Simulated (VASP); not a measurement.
# Nb2AlC (P6_3/mmc) in VASP: a series of runs, part 2 of 2

VASP 6.6.1. The steps go on from the part before.

### Step 3. Single point, PBEsol

This run uses another cell than the first one, of 14.32 Å³/atom.

INCAR reads:

```
SYSTEM = Nb2AlC
PREC = Accurate ; ENCUT = 520
EDIFF = 1E-7 ; ISMEAR = 0
SIGMA = 0.1 ; LREAL = .False.
LASPH = .True. ; NELM = 60
ALGO = Normal ; ISIF = 2
LWAVE = .False. ; LCHARG = .False.
GGA = PS ; NBANDS = 43
```

KPOINTS reads:

```
Automatic mesh
0
Gamma
  12 12 4
  0 0 0
```

POSCAR reads:

```
Nb2AlC
1.0
    3.0904134084      0.0000000000      0.0000000000
   -1.5452067042      2.6763765199      0.0000000000
    0.0000000000      0.0000000000     13.8511550293
Al Nb C
2 4 2
Direct
    0.3333333333      0.6666666667      0.7500000000
    0.6666666667      0.3333333333      0.2500000000
    0.3333333333      0.6666666667      0.0890011490
    0.6666666667      0.3333333333      0.5890011490
    0.6666666667      0.3333333333      0.9109988510
    0.3333333333      0.6666666667      0.4109988510
    0.0000000000      0.0000000000      0.0000000000
    0.0000000000      0.0000000000      0.5000000000
```

Potentials or basis: VASP PAW PBE potentials, release 64 (Al, Nb_sv, C).

Launch:

```sh
> cat potpaw_PBE.64/Al/POTCAR potpaw_PBE.64/Nb_sv/POTCAR potpaw_PBE.64/C/POTCAR > POTCAR
> mpirun -np 1 vasp_std > vasp.out
```

OUTCAR:

```text
SYSTEM = Nb2AlC
   PREC = Accurate
   ENCUT = 520
   EDIFF = 1E-7
   ISMEAR = 0
   LREAL = .False.
   LASPH = .True.
   NELM = 60
   ISIF = 2
   GGA = PS

 ion  position               nearest neighbor table
   1  0.333  0.667  0.750-   4 2.86   5 2.86   4 2.86   5 2.86   4 2.86   5 2.86
   2  0.667  0.333  0.250-   3 2.86   6 2.86   3 2.86   6 2.86   3 2.86   6 2.86
   3  0.333  0.667  0.089-   7 2.17   7 2.17   7 2.17   2 2.86   2 2.86   2 2.86   5 3.04   5 3.04
                             5 3.04
   4  0.667  0.333  0.589-   8 2.17   8 2.17   8 2.17   1 2.86   1 2.86   1 2.86   6 3.04   6 3.04
                             6 3.04
   5  0.667  0.333  0.911-   7 2.17   7 2.17   7 2.17   1 2.86   1 2.86   1 2.86   3 3.04   3 3.04
                             3 3.04
   6  0.333  0.667  0.411-   8 2.17   8 2.17   8 2.17   2 2.86   2 2.86   2 2.86   4 3.04   4 3.04
                             4 3.04
   7  0.000  0.000  0.000-   3 2.17   5 2.17   5 2.17   3 2.17   5 2.17   3 2.17
   8  0.000  0.000  0.500-   4 2.17   6 2.17   4 2.17   6 2.17   4 2.17   6 2.17

  LATTYP: Found a hexagonal cell.
 ALAT       =     3.0904134084
 C/A-ratio  =     4.4819748036

  Lattice vectors:

 A1 = (   3.0904134084,   0.0000000000,   0.0000000000)
 A2 = (  -1.5452067042,   2.6763765199,   0.0000000000)
 A3 = (   0.0000000000,   0.0000000000,  13.8511550293)

Analysis of symmetry for initial positions (statically):
=====================================================================
 Subroutine PRICEL returns:
 Original cell was already a primitive cell.

 Routine SETGRP: Setting up the symmetry group for a
 hexagonal supercell.

 Subroutine GETGRP returns: Found 24 space group operations
 (whereof 12 operations were pure point group operations)
 out of a pool of 24 trial point group operations.

The static configuration has the point symmetry D_3d.
 The point group associated with its full space group is D_6h.

Analysis of symmetry for dynamics (positions and initial velocities):
[... 148 lines left out ...]
   LORBIT       =      0    0 simple, 1 ext, 2 COOP (PROOUT), +10 PAW based schemes
   GGA     = PS    functional components
   LHFCALC =     F    Hartree Fock is set to
   AEXX    =    0.0000 exact exchange contribution
   IVDW    =     0    specifies the selected vdW correction
   LEPSILON=     F    determine dielectric tensor
   LRPA    =     F    only Hartree local field effects (RPA)
 non-spin polarized calculation
 Gauss-broadening in eV      SIGMA  =   0.10
  energy-cutoff  :      520.00
  volume of cell :      114.56
 maximum number of plane-waves:      3108
 NGX is ok and might be reduce to    24
   NGX = 11   NGY = 11   NGZ = 51

 number of electron      66.0000004 magnetization

 Free energy of the ion-electron system (eV)
  ---------------------------------------------------
  ext. energy  EPLUGINS =         0.00000000
  ---------------------------------------------------
  free energy    TOTEN  =       -75.99444348 eV

  energy without entropy =      -75.98001842  energy(sigma->0) =      -75.98723095

 E-fermi :  10.4598     XC(G=0): -12.1008

 val. band max:       10.4594875814   @ k =   0.0833   0.0833   0.2500
 cond. band min:      10.4782250378   @ k =   0.1667   0.0833   0.2500
 fundamental gap:      0.0187374564
 Fermi energy:        10.4597585196

 k-point     1 :       0.0000    0.0000    0.0000
  band No.  band energies     occupation
      1     -44.5162      2.00000
      2     -44.5160      2.00000
      3     -44.4280      2.00000
      4     -44.4278      2.00000
      5     -21.0353      2.00000
      6     -21.0277      2.00000
[... 1093 lines left out ...]
     42      13.1224      0.00000
     43      14.0528      0.00000

 [... further k-points ...]

------------------------ aborting loop because EDIFF is reached ----------------------------------------

  FORCE on cell =-STRESS in cart. coord.  units (eV):
  Direction    XX          YY          ZZ          XY          YZ          ZX
  --------------------------------------------------------------------------------------
  -------------------------------------------------------------------------------------
  Total       -0.1976607     -0.1976607     -0.1568735      0.0000000      0.0000000      0.0000000
  in kB       -2.7642743     -2.7642743     -2.1938679      0.0000000      0.0000000      0.0000000
  external PRESSURE =      -2.5741388 kB  Pullay stress =       0.0000000 kB

 VOLUME and BASIS-vectors are now :
 -----------------------------------------------------------------------------
  energy-cutoff  :      520.00
  volume of cell :      114.56
      direct lattice vectors                 reciprocal lattice vectors
     3.090413408  0.000000000  0.000000000     0.323581304  0.186819753  0.000000000
    -1.545206704  2.676376520  0.000000000     0.000000000  0.373639506  0.000000000
     0.000000000  0.000000000 13.851155029     0.000000000  0.000000000  0.072196145

 POSITION                                       TOTAL-FORCE (eV/Angst)
 -----------------------------------------------------------------------------------
     -0.00000      1.78425     10.38837         0.000000      0.000000     -0.000000
      1.54521      0.89213      3.46279         0.000000      0.000000     -0.000000
     -0.00000      1.78425      1.23277        -0.000000      0.000000     -0.017035
      1.54521      0.89213      8.15835         0.000000     -0.000000     -0.017035
      1.54521      0.89213     12.61839         0.000000     -0.000000      0.017035
     -0.00000      1.78425      5.69281        -0.000000      0.000000      0.017035
      0.00000      0.00000      0.00000         0.000000      0.000000     -0.000000
      0.00000      0.00000      6.92558         0.000000      0.000000     -0.000000
 -----------------------------------------------------------------------------------
    total drift:                               -0.000000      0.000000     -0.000000

  FREE ENERGIE OF THE ION-ELECTRON SYSTEM (eV)
  ---------------------------------------------------
  free  energy   TOTEN  =       -75.9944434761 eV

  energy  without entropy=      -75.9800184182  energy(sigma->0) =      -75.98723095
```

Wall time 8.4 min (1 thread of Intel Xeon 8259CL, shared host); peak memory 0.38 GiB.

What came out:

* Free energy: -75.9944 eV
* Pressure: -0.3 GPa
* Largest force: 0.017 eV/Å
* Band gap on the k mesh: zero (bands 33 and 34 overlap by 2.48 eV)

Forces in eV/Å, atoms in the order of the input:
```
Al   0.000  0.000  0.000
Al   0.000  0.000  0.000
Nb   0.000  0.000 -0.017
Nb   0.000  0.000 -0.017
Nb   0.000  0.000  0.017
Nb   0.000  0.000  0.017
C    0.000  0.000  0.000
C    0.000  0.000  0.000
```

Caveat: the PAW data sets were made with another functional, which shifts forces and pressure a little.

### Step 4. Single point, PBEsol (14.75 Å³/atom)

This run uses another cell than the first one, of 14.75 Å³/atom.

INCAR reads:

```
PREC = Accurate
ENCUT = 520
EDIFF = 1E-6
ISMEAR = 0
SIGMA = 0.1
LREAL = False
LASPH = True
NELM = 100
ALGO = Normal
ISIF = 2
LWAVE = False
LCHARG = False
GGA = PS
NBANDS = 43
```

KPOINTS reads:

```
Automatic mesh
0
Gamma
  12 12 4
```

POSCAR reads:

```
Nb2AlC
1.0
    3.1210118913      0.0000000000      0.0000000000
   -1.5605059456      2.7028755834      0.0000000000
    0.0000000000      0.0000000000     13.9883189756
Al Nb C
2 4 2
Direct
    0.3333333333      0.6666666667      0.7500000000
    0.6666666667      0.3333333333      0.2500000000
    0.3333333333      0.6666666667      0.0879978975
    0.6666666667      0.3333333333      0.5879978975
    0.6666666667      0.3333333333      0.9120021025
    0.3333333333      0.6666666667      0.4120021025
    0.0000000000      0.0000000000      0.0000000000
    0.0000000000      0.0000000000      0.5000000000
```

Launch:

```sh
> cat potpaw_PBE.64/Al/POTCAR potpaw_PBE.64/Nb_sv/POTCAR potpaw_PBE.64/C/POTCAR > POTCAR
> mpirun -np 1 vasp_std > vasp.out
```

It took 10 min on 1 thread of Intel Xeon 8259CL, shared host; peak memory 0.39 GiB.

The run converged. Its results:

```
Free energy            : -75.9351 eV
Pressure               : -5.4 GPa
Largest force          : 0.016 eV/Å
Band gap on the k mesh : zero (bands 33 and 34 overlap by 2.36 eV)
```

Forces on the atoms (eV/Å):
```
Al   0.000  0.000  0.000
Al   0.000  0.000  0.000
Nb   0.000  0.000 -0.016
Nb   0.000  0.000 -0.016
Nb   0.000  0.000  0.016
Nb   0.000  0.000  0.016
C    0.000  0.000  0.000
C    0.000  0.000  0.000
```

Levels at points of the mesh, in eV from the Fermi level:
```csv
k point,band 30,band 31,band 32,band 33,band 34,band 35,band 36,band 37
"(0.00, 0.00, 0.00)",-0.88,-0.35,-0.35,-0.33,-0.33,1.03,1.03,1.13
"(0.50, 0.00, 0.00)",-2.53,-1.38,-1.30,1.05,1.52,1.79,1.82,1.96
"(0.00, 0.00, 0.50)",-1.06,-0.34,-0.34,-0.34,-0.34,1.08,1.08,1.08
"(0.50, 0.00, 0.50)",-2.79,-1.34,-1.34,1.47,1.47,1.70,1.70,1.98
```

Caveat: the cell stands under tension; the PAW data sets were made with another functional, which shifts forces and pressure a little.

### Step 5. Overview

```csv
cell,gap on the mesh (eV),pressure (GPa),largest force (eV/Å)
"a = 3.059, b = 3.059, c = 13.714 Å, angles 90.0, 90.0, 120.0°, 8 atoms, atomic positions A",none,5.8,0.02
"a = 3.090, b = 3.090, c = 13.851 Å, angles 90.0, 90.0, 120.0°, 8 atoms, atomic positions B",none,-0.3,0.02
"a = 3.121, b = 3.121, c = 13.988 Å, angles 90.0, 90.0, 120.0°, 8 atoms, atomic positions C",none,-5.4,0.02
```

Alike in all rows: task single point; level PBEsol; potentials or basis VASP PAW PBE potentials, release 64 (Al, Nb_sv, C); no spin polarisation; k mesh 12 × 12 × 4; cutoff (eV) 520; smearing gaussian 0.1 eV.

Caveats: the PAW data sets were made with another functional, which shifts forces and pressure a little; the cell stands under pressure (at least some runs); the cell stands under tension (at least some runs).

Absolute energies hang on the potentials; compare differences alone.
